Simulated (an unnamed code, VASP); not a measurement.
## WC (Qusongite) in two plane-wave programs

Aim: how closely do two programs agree when they are given the same cell, functional and k mesh? The cell is taken from a series of runs on this material, whose earlier steps may have relaxed, scaled, displaced or heated it; both programs get it as it stands.

Program: the unnamed code. Level of theory: plane waves, with VASP 6.6.1 beside it; LDA. Results are calculated unless marked as measured.

## Step 1: The starting structure

The structure is hexagonal, space group P-6m2 (No. 187). Conventional cell: a = 2.907 Å, b = 2.907 Å, c = 2.837 Å, α = 90.00°, β = 90.00°, γ = 120.00°. Nearest to C lie 6 W at 2.20 Å. Nearest to W lie 6 C at 2.20 Å. Farther neighbours are not listed.

Coordinates:

```xyz
2
Lattice="2.9065 0.0000 0.0000 -1.4532 2.5171 0.0000 0.0000 0.0000 2.8366" Properties=species:S:1:pos:R:3 pbc="T T T"
C     1.4533    0.8390    1.4183
W    -1.4532    2.5171    2.8366
```

## Step 2: VASP: single point, LDA

A single point takes one fixed geometry, so differences don't come from the geometry; what else differs is listed under the comparison.

Lines of VASP's logs that name or quote its potential files are left out.

INCAR

```
SYSTEM = WC
PREC = Accurate
ENCUT = 600
EDIFF = 1E-06
NELM = 120
ISMEAR = 0
SIGMA = 0.1
LREAL = .FALSE.
ALGO = Normal
GGA = PW92
NBANDS = 11
LASPH = .TRUE.
LORBIT = 11
LWAVE = .FALSE.
LCHARG = .FALSE.
ISIF = 2
GGA_COMPAT = .FALSE.
```

POSCAR

```
WC
1.0
    2.9065000000      0.0000000000      0.0000000000
   -1.4532500000      2.5171028361      0.0000000000
    0.0000000000      0.0000000000      2.8366000000
C W
1 1
Direct
    0.6666666700      0.3333333300      0.5000000000
    0.0000000033      0.9999999967      1.0000000000
```

KPOINTS

```
Automatic mesh
0
Gamma
9 9 6
0 0 0
```

Potentials, in the order of the species: C and W (LDA family, release 64).

The run is started by

```sh
$ mpirun -np 1 vasp_std
```

Numbers of over 12 decimals in the logs are rounded to 6 here.

What it wrote:

```text
[banner, memory and clock lines left out]
running    1 mpi-ranks, on    1 nodes
 distrk:  each k-point on    1 cores,    1 groups
 distr:  one band on    1 cores,    1 groups

 POSCAR found type information on POSCAR C W
 POSCAR found :  2 types and       2 ions
|                                                                             |
|               ----> ADVICE to this user running VASP <----                  |
|                                                                             |
|     You enforced a specific xc type in the INCAR file but a different       |
|     [... a line on the potential file left out ...]
|     I HOPE YOU KNOW WHAT YOU ARE DOING!                                     |
|                                                                             |

 LDA part: xc-table for (Slater(with rela. corr.)+PW92), standard interpolation
 POSCAR, INCAR and KPOINTS ok, starting setup
 FFT: planning ... GRIDC
 FFT: planning ... GRID_SOFT
 FFT: planning ... GRID
 WAVECAR not read
 entering main loop
       N       E                     dE             d eps       ncg     rms          rms(c)
DAV:   1     0.235290418668E+02    0.23529E+02   -0.53500E+03  1056   0.920E+02
DAV:   2    -0.258478951416E+02   -0.49377E+02   -0.46857E+02  1235   0.202E+02
DAV:   3    -0.279625296696E+02   -0.21146E+01   -0.20952E+01  1318   0.350E+01
DAV:   4    -0.279751708437E+02   -0.12641E-01   -0.12639E-01  1128   0.312E+00
DAV:   5    -0.279752126077E+02   -0.41764E-04   -0.41762E-04  1273   0.189E-01    0.335E+01
DAV:   6    -0.249462586219E+02    0.30290E+01   -0.14234E+01  1237   0.224E+01    0.103E+01
DAV:   7    -0.248463475445E+02    0.99911E-01   -0.75936E-01  1074   0.685E+00    0.816E+00
DAV:   8    -0.248004990838E+02    0.45848E-01   -0.12295E-01  1161   0.267E+00    0.240E+00
DAV:   9    -0.247936632950E+02    0.68358E-02   -0.16345E-02  1128   0.827E-01    0.124E-01
DAV:  10    -0.247935254421E+02    0.13785E-03   -0.88379E-04  1203   0.253E-01    0.134E-01
DAV:  11    -0.247935068498E+02    0.18592E-04   -0.11908E-04  1286   0.727E-02    0.104E-02
DAV:  12    -0.247935058006E+02    0.10492E-05   -0.66266E-06  1140   0.185E-02    0.607E-03
DAV:  13    -0.247935057659E+02    0.34722E-07   -0.23817E-07   558   0.491E-03
   1 F= -.24793506E+02 E0= -.24791747E+02  d E =-.351834E-02
```

Hardware: 1 MPI rank of Intel Xeon Platinum 8259CL at 2.50GHz (Skylake/Cascade Lake), shared host.

Parts of OUTCAR (step 2):

```text
ion  position               nearest neighbor table
   1  0.667  0.333  0.500-   2 2.20   2 2.20   2 2.20   2 2.20   2 2.20   2 2.20
   2  0.000  1.000  0.000-   1 2.20   1 2.20   1 2.20   1 2.20   1 2.20   1 2.20

  LATTYP: Found a hexagonal cell.
 ALAT       =     2.9065000000
 C/A-ratio  =     0.9759504559

 Subroutine GETGRP returns: Found 12 space group operations
 (whereof 12 operations were pure point group operations)

The static configuration has the point symmetry D_3h.

 Found     48 irreducible k-points:

   k-points           NKPTS =     48   k-points in BZ     NKDIM =     48   number of bands    NBANDS=     11

   dimension x,y,z NGX =    24 NGY =   24 NGZ =   24
   dimension x,y,z NGXF=    48 NGYF=   48 NGZF=   48

   ENCUT  =  600.0 eV  44.10 Ry    6.64 a.u.   5.81  5.81  5.67*2*pi/ulx,y,z

   NELECT =      10.0000    total number of electrons

 k-points in reciprocal lattice and weights: Automatic mesh
   0.00000000  0.00000000  0.00000000       0.002
   0.11111111 -0.00000000  0.00000000       0.012
   0.22222222  0.00000000  0.00000000       0.012
   0.33333333 -0.00000000  0.00000000       0.012
   0.44444444  0.00000000  0.00000000       0.012
   0.11111111  0.11111111  0.00000000       0.012
   0.22222222  0.11111111  0.00000000       0.025
   0.33333333  0.11111111  0.00000000       0.025
   0.44444444  0.11111111  0.00000000       0.012
[...]
0.33333333  0.22222222  0.50000000       0.025
   0.33333333  0.33333333  0.50000000       0.004

 average (electrostatic) potential at core
       1 -50.2716       2 -37.5906

 E-fermi :   8.3279

 k-point     1 :       0.0000    0.0000    0.0000
  band No.  band energies     occupation
      1      -5.9727      2.00000
      2       3.9773      2.00000
      3       4.9646      2.00000
      4       4.9646      2.00000
      5       8.4497      0.08515
      6      11.4419      0.00000
      7      11.4419      0.00000
      8      13.9226      0.00000
      9      13.9226      0.00000
    ...

 k-point     2 :       0.1111   -0.0000    0.0000
  band No.  band energies     occupation
      1      -5.6649      2.00000
      2       3.9827      2.00000
      3       4.6563      2.00000
      4       5.2669      2.00000
      5       7.5847      2.00000
      6      11.3294      0.00000
      7      12.4030      0.00000
      8      13.3217      0.00000
      9      13.7084      0.00000
     10      15.8365      0.00000
    ...

 k-point     3 :       0.2222    0.0000    0.0000
  band No.  band energies     occupation
      1      -4.8259      2.00000
      2       3.0905      2.00000
      3       4.9576      2.00000
      4       6.0779      2.00000
      5       6.2779      2.00000
      6      11.0568      0.00000
      7      12.2254      0.00000
      8      13.2572      0.00000
      9      13.8549      0.00000
     10      17.5216      0.00000
    ...

  Total       -1.1148374     -1.1148374     -1.5732995      0.0000000      0.0000000      0.0000000
  in kB      -86.0701851    -86.0701851   -121.4654038      0.0000000      0.0000000      0.0000000
  external PRESSURE =     -97.8685913 kB  Pullay stress =       0.0000000 kB

  energy-cutoff  :      600.00
  volume of cell :       20.75
      direct lattice vectors                 reciprocal lattice vectors
     2.906500000  0.000000000  0.000000000     0.344056425  0.198641070  0.000000000
    -1.453250000  2.517102836  0.000000000     0.000000000  0.397282139  0.000000000
     0.000000000  0.000000000  2.836600000     0.000000000  0.000000000  0.352534725

 POSITION                                       TOTAL-FORCE (eV/Angst)
 -----------------------------------------------------------------------------------
      1.45325      0.83903      1.41830         0.000000     -0.000000      0.000000
     -1.45325      2.51710      0.00000        -0.000000      0.000000      0.000000
 -----------------------------------------------------------------------------------
    total drift:                               -0.000004      0.000002     -0.000000

  FREE ENERGIE OF THE ION-ELECTRON SYSTEM (eV)
  ---------------------------------------------------
  free  energy   TOTEN  =       -24.7935057659 eV

  energy  without entropy=      -24.7899874307  energy(sigma->0) =      -24.79174660

 total charge
# of ion       s       p       d       tot
------------------------------------------
    1        0.844   1.570   0.000   2.414
    2        0.623   0.875   4.370   5.868
--------------------------------------------------
tot          1.467   2.445   4.370   8.282

[... 3 further parts left out ...]
```

The k-mesh is coarse for a metal. The data set W keeps the semicore shell frozen, which is cheaper and a little less accurate.

## Step 3: unnamed code: single point, LDA

The unnamed code runs on its PAW soft_1 files.

The same cell, functional (in two slightly different forms), mesh and smearing now go to the unnamed code, which takes its cutoff from its data sets.

input.yaml

```yaml
crystal:
  lattice:
    - [2.9065, 0.0, 0.0]
    - [-1.45325, 2.5171028361, 0.0]
    - [0.0, 0.0, 2.8366]
  atoms:
    - { symbol: C, position: [0.66666667, 0.33333333, 0.5] }
    - { symbol: W, position: [0.0, 0.0, 0.0] }
kpoints:
  mp_grid: { grid: [9, 9, 6] }
hamiltonian:
  xc: lda
  pseudopotentials: { kind: paw, paw: { folder: soft_1 }, xc_functional: pbe }
scf:
  occupations: { method: gaussian, width: 0.1 }
output:
  forces: true
  stress: true
  eigenvalues: true
```

The run is started by

```sh
$ dft run input.yaml --threads 4 --pin off --max-ram 10240MiB --backend cpu --events-out ev --progress --plain --runs-dir out
```

What it wrote:

```text
Engine: dft, aarch64-unknown-linux-gnu
Pseudopotentials: kind: paw
Pseudopotential: C, paw, valence charge 4, recommended cutoff 420 eV (normal), soft_1/C.paw
Pseudopotential: W, paw, valence charge 14, recommended cutoff 420 eV (normal), soft_1/W.paw
Functional definition: SPW92
  exchange = slater_x
  correlation = pw_c
Crystal: 2 atoms, lattice volume = 20.752 Å³
Basis set: ecut = 420 eV, 405 PW (Γ)
Bands: 13, of which v1, the nominal top of the filled ones, is band 9 counted from 1 (8 counted from 0)
Symmetry: 12 space group operations
Space group: P-6m2 (ITA 187), of the structure as read, at distance tolerance 2.7e-5 Å
k-points: 48 of 486 (time reversal used)
Non-local potential: C, projectors of the file, l = 0: 2, l = 1: 2, l = 2: 1
Non-local potential: W, projectors of the file, l = 0: 3, l = 1: 2, l = 2: 2, l = 3: 1
PAW form: soft (Blöchl's): semilocal exchange-correlation on the pseudo side does not see the compensation charge
PAW frozen core: C, regenerated for the run's functional, and the local potential with it (the file was generated under x = pbe(κ = 0.804, μ = 0.219515), c = pbe(β = 0.066725))
PAW frozen core: W, regenerated for the run's functional, and the local potential with it (the file was generated under x = pbe(κ = 0.804, μ = 0.219515), c = pbe(β = 0.066725))
PAW one-centre angular grid: C, 110 points (default); XC on 64 Gauss nodes
PAW one-centre angular grid: W, 590 points (default); XC on 64 Gauss nodes
Initial density: superposition of atomic densities (chi_scale 0.1, normalization cell, long waves kept (reshape's long-wave potential 0.00 eV rms))
Initial wavefunctions: pseudopotential atomic-orbital guess
Functional: x = slater, c = lda
SCF iter   1: F=—  HF=-10375.398486 eV  |F-HF|=—  |Δ(HF+E_count)|=         —  Δρ=1.32e-1  dr2=4.89e0  ethr=3.10e-3  ⟨swp⟩=5.0  Hψ=2983  notcnv=0
preconditioner: auto → none  [metal: Δε(μ)=0.072 eV  Ē_g=10.710 eV  σ=0.100 eV  W_gap=0.35  n_scr=8 (ndim 8)  ℏωp=25.8 eV  f_vac=0.000  D(μ)=0.18/eV (n_scr^D=0)  sad-step TF]
SCF iter   2: F=—  HF=-10374.780220 eV  |F-HF|=—  |Δ(HF+E_count)|=   6.18e-1  Δρ=9.24e-2  dr2=2.46e0  ethr=3.10e-3  ⟨swp⟩=2.0  Hψ=1195  notcnv=0  defer=1
SCF iter   3: F=—  HF=-10374.157460 eV  |F-HF|=—  |Δ(HF+E_count)|=   6.23e-1  Δρ=6.17e-3  dr2=5.31e-3  ethr=3.10e-3  ⟨swp⟩=2.3  Hψ=1076  notcnv=0  defer=1
SCF iter   4: F=—  HF=-10374.158108 eV  |F-HF|=—  |Δ(HF+E_count)|=   6.48e-4  Δρ=1.16e-3  dr2=1.52e-4  ethr=2.95e-5  ⟨swp⟩=2.1  Hψ=1371  notcnv=0  defer=1
SCF iter   5: F=—  HF=-10374.158132 eV  |F-HF|=—  |Δ(HF+E_count)|=   2.35e-5  Δρ=2.12e-4  dr2=8.44e-6  ethr=8.42e-7  ⟨swp⟩=2.2  Hψ=845  notcnv=0  defer=1
SCF iter   6: F=—  HF=-10374.158129 eV  |F-HF|=—  |Δ(HF+E_count)|=   2.38e-6  Δρ=2.50e-5  dr2=9.83e-8  ethr=5.56e-10  ⟨swp⟩=4.4  Hψ=3243  notcnv=0
SCF iter   7: F=-10374.158129 eV  HF=-10374.158129 eV  |F-HF|=9.53e-10  |Δ(HF+E_count)|=   3.38e-8  Δρ=4.65e-6  dr2=2.16e-9  ethr=5.46e-10  ⟨swp⟩=2.4  Hψ=2311  notcnv=0
SCF 1 converged in 7 iterations: F = -10374.158129 eV  dr2 = 2.16e-9
  greatest PAW one-centre occupation: 0.999 electrons in one spin orbital (limit 2), on the W atom at site 1 (counted from 0), in its partial waves of l = 0
SCF converged after 7 iterations
Free energy (F): -10374.158129 eV
Harris-Foulkes:  -10374.158129 eV  (|F-HF|=9.53e-10)
Internal energy: -10374.154339 eV  (E = F + TS)
E sigma→0 (E₀):  -10374.156234 eV
Entropy (-TS):   -0.003791 eV (-1.895 meV/atom)
Fermi energy:    20.130736 eV
--- Per-component energies (eV) ---
  E_band       = -66.292345
  E_kinetic    = 509.715961
  E_local      = -609.336616  (includes V_loc(G=0)·N_el)
  E_nonlocal   = 3.884979
  E_hartree    = 247.785002
  E_xc         = -313.748544
  E_vxc        = -290.787164  (∫ρ·V_xc dr)
  E_paw        = -8416.541724  (= ΣΔE_a)
  E_vpaw       = -175.339620  (= ΣTr[D̂ρ^β])
  E_aug_tail   = 0.000164  (compensation charges beyond the density's cutoff)
  E_ewald      = -1796.259643
  E_core_change = 0.346082  (= ΣΔE_core)
  E_smearing   = -0.003791  (= −TS)
  E_closure    = 0.000000  (closes the sum)
  Σ components = -10374.158129   (vs F -10374.158129, Δ=0.00e0)
--- Forces (eV/Å), atoms counted from 1 ---
  atom   1  C      0.00000000    -0.00000000     0.00000000
  atom   2  W      0.00000000     0.00000000     0.00000000
  max |Σ_I F_I| component: 2.96e-16 eV/Å
--- Stress (GPa, compression-positive) ---
       -8.292639       0.000000      -0.000000
        0.000000      -8.292639      -0.000000
       -0.000000      -0.000000     -12.111779
  P = ⅓ Tr σ = -9.5657 GPa (-95.657 kbar)
--- Band table (eV; the first three rows and the last of 48) ---
  k-point 0: bands = [... 5 lower, 15.7903, 16.7675, 16.7675, 20.2067, 23.2879, 23.2879, 25.6920, 25.6920]
  k-point 1: bands = [... 5 lower, 15.3373, 17.0647, 17.0647, 20.3579, 21.6820, 21.6820, 26.2835, 26.2835]
  k-point 2: bands = [... 5 lower, 13.4125, 17.7447, 17.7447, 19.9848, 19.9848, 22.1592, 25.4156, 25.4156]
  k-point 47: bands = [... 5 lower, 12.8921, 14.7435, 18.5377, 19.4726, 24.4840, 26.5245, 27.6694, 29.1704]
```

The job ended after 0.53 s (4 threads of Arm Neoverse V2, shared host; peak memory 0.27 GiB).

Reading the cycles: dr2 is the Hartree energy of the density residual (eV), the measure of convergence; HF is the Harris–Foulkes estimate of the energy, which meets the free energy F at convergence.

The run ends at a pressure of -9.57 GPa.

## Step 4: Differences

Known differences besides the potentials themselves: the data sets hold 18 valence electrons in the unnamed code (on its PAW soft_1 files) and 10 in VASP; the cutoff is 420 eV in the unnamed code and 600 eV in VASP; VASP's log shows a relativistic correction to its local exchange, the unnamed code's none. Total energies have different zeros and are not compared.

Compared:

| quantity | unnamed code | VASP | difference |
| --- | --- | --- | --- |
| pressure (GPa) | -9.57 | -9.79 | +0.22 |

## Step 5: What came out

| Item | Value |
| --- | --- |
| difference in pressure (single point, LDA) | 0.22 GPa |

In words: The difference in pressure is 0.22 GPa (single point, LDA), within the 1 GPa picked in this series as the mark of a large difference. The data sets hold unlike numbers of valence electrons (18 in the unnamed code and 10 in VASP), so part of the differences may come from the potentials. Such differences can come from data sets, numerical settings and the points named under the comparisons, not from the functional's error against experiment.

[Lines on the potential files, build, host, timing and source positions are cut from VASP's logs without a mark.]

[Logs are printed without paths, hosts, clocks, repeated set-up lines and the standing remarks that a program may print on its own settings, such as how far it seeks lower states.]

[Hosts, paths, dates, database ids (printed as entryN), source tags and the programs' standing remarks are cut or masked in the printed files.]

[VASP runs that did not converge can be left out without a line of their own.]
